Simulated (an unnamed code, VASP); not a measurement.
# Cross-check of Si8S15O (O_S) between VASP and the unnamed code, part 2 of 2

One calculation is typed for both programs; each brings its own data sets. How far apart do they land? The cell is taken from a series of runs on this material, whose earlier steps may have relaxed, scaled, displaced or heated it; both programs get it as it stands.

VASP 6.6.1 and the unnamed code.

So far. Step 2 (VASP: single point, HSE06): The run ends at a pressure of -0.81 GPa, with forces up to 0.49 eV/Å.

## Step 3: unnamed code: single point, HSE06

Level of this step: the unnamed code beside VASP: Kohn-Sham DFT, plane waves, HSE06 (unnamed code).

The unnamed code runs on its default PAW (the set named soft_2) files.

The same cell, functional and mesh now go to the unnamed code.

Contents of input.yaml:

```yaml
crystal:
  checkpoint: "../q0.relax.run"
  host: checkpoint
basis:
  ecutwfc: 420
  xc_grid: 2
hamiltonian:
  xc: hse06
kpoints:
  mp_grid: { grid: [1, 1, 1] }
scf:
  occupations: { method: fixed }
  max_iter: 80
output:
  forces: true
  charged_corrections:
    epsilon: [2.53, 2.6, 4.04]
    static_epsilon: [2.64, 2.72, 6.35]
    defect_position: [0.548063, 0.504009, 0.608207]
  eigenvalues: true
  eigenstates: { localisation: true }
  populations: true
checkpoint:
  read: "../q0.relax.run"
  write: "../q0.hyb.run"
  compress: false
  write_wavefunctions: false
  write_every: 100000
```

Command:

```
dft run input.yaml --threads 4 --pin off --max-ram 9420MiB --backend cpu --events-out ev --progress --plain --runs-dir out
```

Numbers of over 12 decimals in the logs are rounded to 6 here.

What it wrote:

```text
Warning: checkpoint.read: hamiltonian.xc differs: saved pbesol, current hse06; the SCF iterates under this deck's functional from the saved state
crystal.checkpoint: the structure is that of <dir>, a `relax` run, at its step 12: its result, under pbesol at a charge of 0 e; 24 atoms read, 0 with a starting moment; this deck's functional is hse06; crystal.structure_sha256 for this input is
exact exchange: scf.exx.singularity resolves to wigner_seitz, which cuts the screened interaction at the faces of the exchange supercell's Wigner-Seitz cell, so that each pair interacts once, at the shortest of its separations (the periodic images that this leaves out come, for a point-like exchange hole, to about 0.033 eV on a filled level). The cut falls within the interaction's reach, and what an exchange supercel [...]
Engine: dft, x86_64-unknown-linux-gnu
Pseudopotentials: kind: paw
Pseudopotential: Si, paw, valence charge 4, recommended cutoff 420 eV (normal), Si.paw
Pseudopotential: S, paw, valence charge 6, recommended cutoff 420 eV (normal), S.paw
Pseudopotential: O, paw, valence charge 6, recommended cutoff 420 eV (normal), O.paw
Functional definition: HSE06
  parameter a = 0.25
  parameter omega = 0.11/bohr
  exchange = pbe_x - a*pbe_x_sr(omega) + a*exact_x_sr(omega)
  correlation = pbe_c
davidson cushion auto → on  (no smearing: the cushion is to keep the highest requested band from converging to the state above it; pin scf.eigensolver.cushion to override)
Crystal: 24 atoms, lattice volume = 626.618 Å³
Basis set: ecut = 420 eV, 12263 PW (Γ), exchange–correlation on 150×120×150 points (8 copies of the dense FFT grid, shifted against one another)
Bands: 88, of which v1, the nominal top of the filled ones, is band 64 counted from 1 (63 counted from 0)
Symmetry: 1 space group operations
Space group: P1 (ITA 1), of the structure as read, at distance tolerance 8.6e-5 Å
k-points: 1
Non-local potential: Si, projectors of the file, l = 0: 2, l = 1: 2, l = 2: 2
Non-local potential: S, projectors of the file, l = 0: 2, l = 1: 2, l = 2: 2
Non-local potential: O, projectors of the file, l = 0: 2, l = 1: 2, l = 2: 1
PAW form: soft (Blöchl's): semilocal exchange-correlation on the pseudo side does not see the compensation charge
PAW frozen core: Si, regenerated for the run's functional, and the local potential with it (the file was generated under x = pbe(κ = 0.804, μ = 0.219515), c = pbe(β = 0.066725))
PAW frozen core: S, regenerated for the run's functional, and the local potential with it (the file was generated under x = pbe(κ = 0.804, μ = 0.219515), c = pbe(β = 0.066725))
PAW frozen core: O, regenerated for the run's functional, and the local potential with it (the file was generated under x = pbe(κ = 0.804, μ = 0.219515), c = pbe(β = 0.066725))
PAW one-centre angular grid: Si, 110 points (default); XC on 64 Gauss nodes
PAW one-centre angular grid: S, 110 points (default); XC on 64 Gauss nodes
PAW one-centre angular grid: O, 110 points (default); XC on 96 Gauss nodes
Initial density: read from a saved state, or passed on in memory by an earlier SCF of this step, an earlier step, the calling program or the single point that the run made first
Initial wavefunctions: pseudopotential atomic-orbital guess
Functional: x = pbe(κ = 0.804, μ = 0.219515), c = pbe(β = 0.066725), warm-up for x = pbe(κ = 0.804, μ = 0.219515) + 0.25 (exact − pbe) at short range (hse, ω = 0.207870 Å⁻¹), c = pbe(β = 0.066725); HSE06 as pw.x's `hse` composes it (authors' and Libxc's form: `xc: wpbeh`)
iter 1 solved again at ethr=7.63e-5 eV; its pass at ethr=1.00e-1 eV (dr2=9.77e-2 eV) is discarded
SCF iter   1: F=—  HF=-19200.042745 eV  |F-HF|=—  |Δ(HF+E_count)|=         —  Δρ=2.94e-3  dr2=6.23e-2  ethr=7.63e-5  ⟨swp⟩=12.0  Hψ=712  notcnv=0
preconditioner: auto → none  [insulator: Δε(μ)=3.065 eV  Ē_g=10.153 eV  n_scr=102 (ndim 8)  ℏωp=16.7 eV  f_vac=0.107]
SCF iter   2: F=—  HF=-19200.031279 eV  |F-HF|=—  |Δ(HF+E_count)|=   1.15e-2  Δρ=1.52e-3  dr2=1.60e-2  ethr=4.87e-5  ⟨swp⟩=4.0  Hψ=258  notcnv=0
SCF iter   3: F=—  HF=-19200.027689 eV  |F-HF|=—  |Δ(HF+E_count)|=   3.59e-3  Δρ=6.11e-4  dr2=1.80e-3  ethr=1.25e-5  ⟨swp⟩=4.0  Hψ=235  notcnv=0
SCF iter   4: F=-19200.027372 eV  HF=-19200.027687 eV  |F-HF|=3.15e-4  |Δ(HF+E_count)|=   1.65e-6  Δρ=2.54e-4  dr2=5.44e-4  ethr=1.41e-6  ⟨swp⟩=4.0  Hψ=238  notcnv=0
SCF 1 stopped early in 4 iterations: F = -19200.027372 eV  dr2 = 5.44e-4
  greatest PAW one-centre occupation: 0.869 electrons in one spin orbital (limit 2), on the O atom at site 13 (counted from 0), in its partial waves of l = 0
Initial density: handed on by an earlier stage of this run
Initial wavefunctions: those handed on with the density
Functional: x = pbe(κ = 0.804, μ = 0.219515) + 0.25 (exact − pbe) at short range (hse, ω = 0.207870 Å⁻¹), c = pbe(β = 0.066725); HSE06 as pw.x's `hse` composes it (authors' and Libxc's form: `xc: wpbeh`)
Exchange kernel: α = 0.2500, screened, ω = 0.2079 Å⁻¹, Wigner–Seitz truncation, v(0) = 822.2010 eV·Å³, q-mesh 1×1×1, nearest image of the exchange supercell L = 8.15 Å, pair-density grid 48×36×48, without the augmentation charges, whose exchange is taken in its separable form (sized by the pseudopotential files, 50×50×72 at the most)
Frozen-core exchange: fock
[...]
SCF iter   4: F=—  HF=-19212.517964 eV  |F-HF|=—  |Δ(HF+E_count)|=   2.03e-3  Δρ=3.54e-4  dr2=7.61e-4  ethr=4.25e-6  ⟨swp⟩=3.0  Hψ=195  notcnv=0
SCF iter   5: F=—  HF=-19212.517831 eV  |F-HF|=—  |Δ(HF+E_count)|=   1.32e-4  Δρ=1.04e-4  dr2=2.24e-4  ethr=4.33e-7  ⟨swp⟩=3.0  Hψ=239  notcnv=0
SCF iter   6: F=—  HF=-19212.518857 eV  |F-HF|=—  |Δ(HF+E_count)|=   1.03e-3  Δρ=1.41e-4  dr2=1.90e-4  ethr=5.80e-8  ⟨swp⟩=6.0  Hψ=322  notcnv=0
SCF iter   7: F=-19212.518793 eV  HF=-19212.518801 eV  |F-HF|=8.03e-6  |Δ(HF+E_count)|=   5.55e-5  Δρ=3.67e-5  dr2=1.60e-5  ethr=5.80e-8  ⟨swp⟩=4.0  Hψ=276  notcnv=0
SCF 2 stopped early in 7 iterations: F = -19212.518793 eV  dr2 = 1.60e-5
  Residual-converged pass: ⟨swp⟩=4.0  Hψ=265  notcnv=0  max |occ|·‖R‖ = 6.2e-6 eV (tolerance 6.7e-6 eV)  dr2=1.60e-5  dr2_onsite=3.17e-7  max |Δocc| = 0.0e0
  greatest PAW one-centre occupation: 0.873 electrons in one spin orbital (limit 2), on the S atom at site 18 (counted from 0), in its partial waves of l = 0
hybrid outer 1: dexx = +4.243e-2 eV, tail = 3.34e-5 eV
Exchange kernel: α = 0.2500, screened, ω = 0.2079 Å⁻¹, Wigner–Seitz truncation, v(0) = 822.2010 eV·Å³, q-mesh 1×1×1, nearest image of the exchange supercell L = 8.15 Å, pair-density grid 48×36×48, without the augmentation charges, whose exchange is taken in its separable form (sized by the pseudopotential files, 50×50×72 at the most)
Frozen-core exchange: fock
SCF iter   1: F=—  HF=-19212.518714 eV  |F-HF|=—  |Δ(HF+E_count)|=         —  Δρ=2.03e-5  dr2=5.00e-6  ethr=1.31e-7  ⟨swp⟩=6.0  Hψ=215  notcnv=0
preconditioner: auto → none  [insulator: Δε(μ)=4.222 eV  Ē_g=11.787 eV  n_scr=102 (ndim 8)  ℏωp=16.7 eV  f_vac=0.114]
iter 2 solved again at ethr=3.47e-10 eV; its pass at ethr=3.63e-9 eV (dr2=4.44e-7 eV) is discarded
SCF iter   2: F=—  HF=-19212.518713 eV  |F-HF|=—  |Δ(HF+E_count)|=   1.21e-6  Δρ=7.01e-6  dr2=5.32e-7  ethr=3.47e-10  ⟨swp⟩=3.0  Hψ=451  notcnv=0
SCF iter   3: F=—  HF=-19212.518713 eV  |F-HF|=—  |Δ(HF+E_count)|=   5.27e-7  Δρ=7.20e-6  dr2=3.27e-7  ethr=3.47e-10  ⟨swp⟩=7.0  Hψ=291  notcnv=0
SCF iter   4: F=—  HF=-19212.518713 eV  |F-HF|=—  |Δ(HF+E_count)|=   9.43e-8  Δρ=1.32e-6  dr2=1.07e-8  ethr=2.46e-10  ⟨swp⟩=3.0  Hψ=233  notcnv=0
SCF iter   5: F=-19212.518713 eV  HF=-19212.518713 eV  |F-HF|=7.35e-9  |Δ(HF+E_count)|=   2.06e-8  Δρ=7.34e-7  dr2=8.44e-9  ethr=5.71e-12  ⟨swp⟩=9.0  Hψ=334  notcnv=0
SCF 3 converged in 5 iterations: F = -19212.518713 eV  dr2 = 8.44e-9
  Residual-converged pass: ⟨swp⟩=2.0  Hψ=170  notcnv=0  max |occ|·‖R‖ = 1.0e-6 eV (tolerance 1.5e-6 eV)  dr2=8.46e-9  dr2_onsite=8.97e-11  max |Δocc| = 0.0e0
hybrid outer 2: dexx = +6.750e-7 eV, tail = 1.78e-8 eV, Δε = 4.38e-3 eV (about 1.43e-4 eV left of the loop's levels), ΔF = 4.91e-3 eV/Å (tail 4.41e-4)
hybrid SCF converged: 2 outer / 12 inner (+4 warm-up), last move |dexx| = 6.75e-7 eV, tail = 1.78e-8 eV
Stability not checked: this state was not tested for a lower state beside it, because the functional holds exact exchange (a hybrid, or Hartree-Fock), whose exchange loop this test does not read (fock_operator; see scf.lower_state_search)
Free energy (F): -19212.518713 eV
Frozen-core exchange: fock
Harris-Foulkes:  -19212.518713 eV  (|F-HF|=7.35e-9)
Internal energy: -19212.518713 eV  (E = F + TS)
E sigma→0 (E₀):  -19212.518713 eV
Fermi energy:    1.427819 eV
--- Per-component energies (eV) ---
  E_band       = -590.382870
  E_kinetic    = 2123.768660
  E_local      = -4331.721187  (includes V_loc(G=0)·N_el)
  E_nonlocal   = 664.454965
  E_hartree    = 1509.840087
  E_xc         = -1592.024868
  E_vxc        = -1438.140920  (∫ρ·V_xc dr)
  E_exx        = -236.965197  (= α·E_x^exact, valence–valence)
  E_paw        = -13423.022496  (= ΣΔE_a)
  E_vpaw       = -154.498253  (= ΣTr[D̂ρ^β])
  E_aug_tail   = 0.002505  (compensation charges beyond the density's cutoff)
  E_ewald      = -3924.951365
  E_core_change = -1.899818  (= ΣΔE_core)
  E_smearing   = -0.000000  (= −TS)
  E_closure    = -0.000000  (closes the sum)
  Σ components = -19212.518713   (vs F -19212.518713, Δ=3.64e-12)
--- Forces (eV/Å), atoms counted from 1 ---
  atom   1  Si     0.00620490     0.01437483     0.00095130
  atom   2  Si     0.06280412     0.13169485     0.18042233
  atom   3  Si    -0.02224358    -0.00346160     0.00270342
  atom   4  Si     0.00059871    -0.00430143     0.01035947
  atom   5  Si    -0.00142806    -0.00455254    -0.00902775
  atom   6  Si    -0.01776698    -0.00349575    -0.00286578
  atom   7  Si     0.06800975     0.13415640    -0.18716257
  atom   8  Si     0.00456688     0.01906688    -0.00005979
  atom   9  S      0.08797140     0.28535787    -0.00209859
  atom  10  S      0.32988793     0.15025141     0.06654423
  atom  11  S      0.12073167     0.33451994     0.00166467
  atom  12  S      0.33020892     0.15156925    -0.06652604
  atom  13  S     -0.30482764    -0.10189442    -0.03964627
  atom  14  O     -0.22575131    -0.50629546     0.00632811
  atom  15  S     -0.30370928    -0.10126017     0.04360851
  atom  16  S     -0.13645116    -0.34655314    -0.00084792
  atom  17  S      0.09259158    -0.30606588     0.00041820
  atom  18  S      0.32879788    -0.18003142    -0.00415400
  atom  19  S      0.10008000    -0.29924650    -0.00024691
  atom  20  S      0.32741035    -0.18087961     0.00042044
  atom  21  S     -0.30224696     0.08236772     0.00238373
  atom  22  S     -0.12476419     0.32517218     0.00222140
  atom  23  S     -0.30328241     0.08649383    -0.00674070
  atom  24  S     -0.11734296     0.32303058     0.00135543
  max |Σ_I F_I| component: 4.96e-5 eV/Å
--- Band table (eV) ---
  k-point 0: bands = [... 60 lower, 0.7678, 0.7721, 0.8654, 1.4278, 5.6497, 6.1381, 6.2018, 6.2915, ... 20 higher]
--- Löwdin populations: 24 sites ---
  site symbol       q [e]
     0     Si      3.1786
     1     Si      2.9131
     2     Si      3.1746
     3     Si      3.1793
     4     Si      3.1793
     5     Si      3.1748
     6     Si      2.9133
     7     Si      3.1786
     8      S      6.2670
     9      S      6.2617
    10      S      6.2988
    11      S      6.2618
    12      S      6.2597
    13      O      6.7792
    14      S      6.2595
    15      S      6.2615
    16      S      6.2664
    17      S      6.2715
    18      S      6.2642
    19      S      6.2713
    20      S      6.2599
    21      S      6.2695
    22      S      6.2601
    23      S      6.2693
  spilling = 0.018178 (of n_electrons = 128.000000)
```

Wall time 15 s (4 threads of Intel Xeon Platinum 8223CL at 3.00GHz (Skylake/Cascade Lake), shared host); peak memory 0.96 GiB.

## Step 4: Comparison

Known differences besides the potentials themselves: exact exchange at q = 0 is treated differently, which shows on coarse meshes; VASP keeps PBE cores, the unnamed code makes them for the functional; fixed occupations in the unnamed code, narrow Gaussian smearing in VASP; the cutoff is 420 eV in the unnamed code and 520 eV in VASP (PREC = Accurate, projectors in real space); VASP takes a coarser grid for exact exchange (PRECFOCK = Fast). Total energies have different zeros and are not compared.

Compared:

```csv
quantity,unnamed code,VASP,difference
gap on the k mesh (eV),4.222,4.243,-0.021
```

Forces on 10 of the 24 atoms, those with the largest forces and the largest differences (eV/Å; atoms numbered as in POSCAR):

```csv
atom,"unnamed code x, y, z","VASP x, y, z"
Si2,"0.063, 0.132, 0.180","0.040, 0.077, 0.077"
Si7,"0.068, 0.134, -0.187","0.046, 0.079, -0.084"
S10,"0.330, 0.150, 0.067","0.390, 0.185, 0.071"
S11,"0.121, 0.335, 0.002","0.150, 0.404, 0.001"
S12,"0.330, 0.152, -0.067","0.388, 0.186, -0.072"
S15,"-0.136, -0.347, -0.001","-0.165, -0.412, 0.000"
S17,"0.329, -0.180, -0.004","0.385, -0.217, -0.001"
S19,"0.327, -0.181, 0.000","0.384, -0.220, -0.003"
S21,"-0.125, 0.325, 0.002","-0.149, 0.402, 0.002"
O24,"-0.226, -0.506, 0.006","-0.199, -0.448, 0.005"
```

The forces differ by 39 meV/Å r.m.s., which is 19.7 % of the r.m.s. force of 0.198 eV/Å (both taken over all components). A gap on the mesh is an upper bound, since the band edges may lie between its points.

## Step 5: Summary of results

| Property | Result |
| --- | --- |
| r.m.s. force difference (single point, HSE06) | 39 meV/Å |

The r.m.s. force difference is 39 meV/Å (single point, HSE06), beyond the 12 meV/Å picked in this series as the mark of a large difference. What causes the difference of the single point, HSE06 pair stays open here. Such differences can come from data sets, numerical settings and the points named under the comparisons, not from the functional's error against experiment.

[Lines on the potential files, build, host, timing and source positions are cut from VASP's logs without a mark.]

[Logs are printed without paths, hosts, clocks, repeated set-up lines and the standing remarks that a program may print on its own settings, such as how far it seeks lower states.]

[Hosts, paths, dates, database ids (printed as entryN), source tags and the programs' standing remarks are cut or masked in the printed files.]

[VASP runs that did not converge can be left out without a line of their own.]
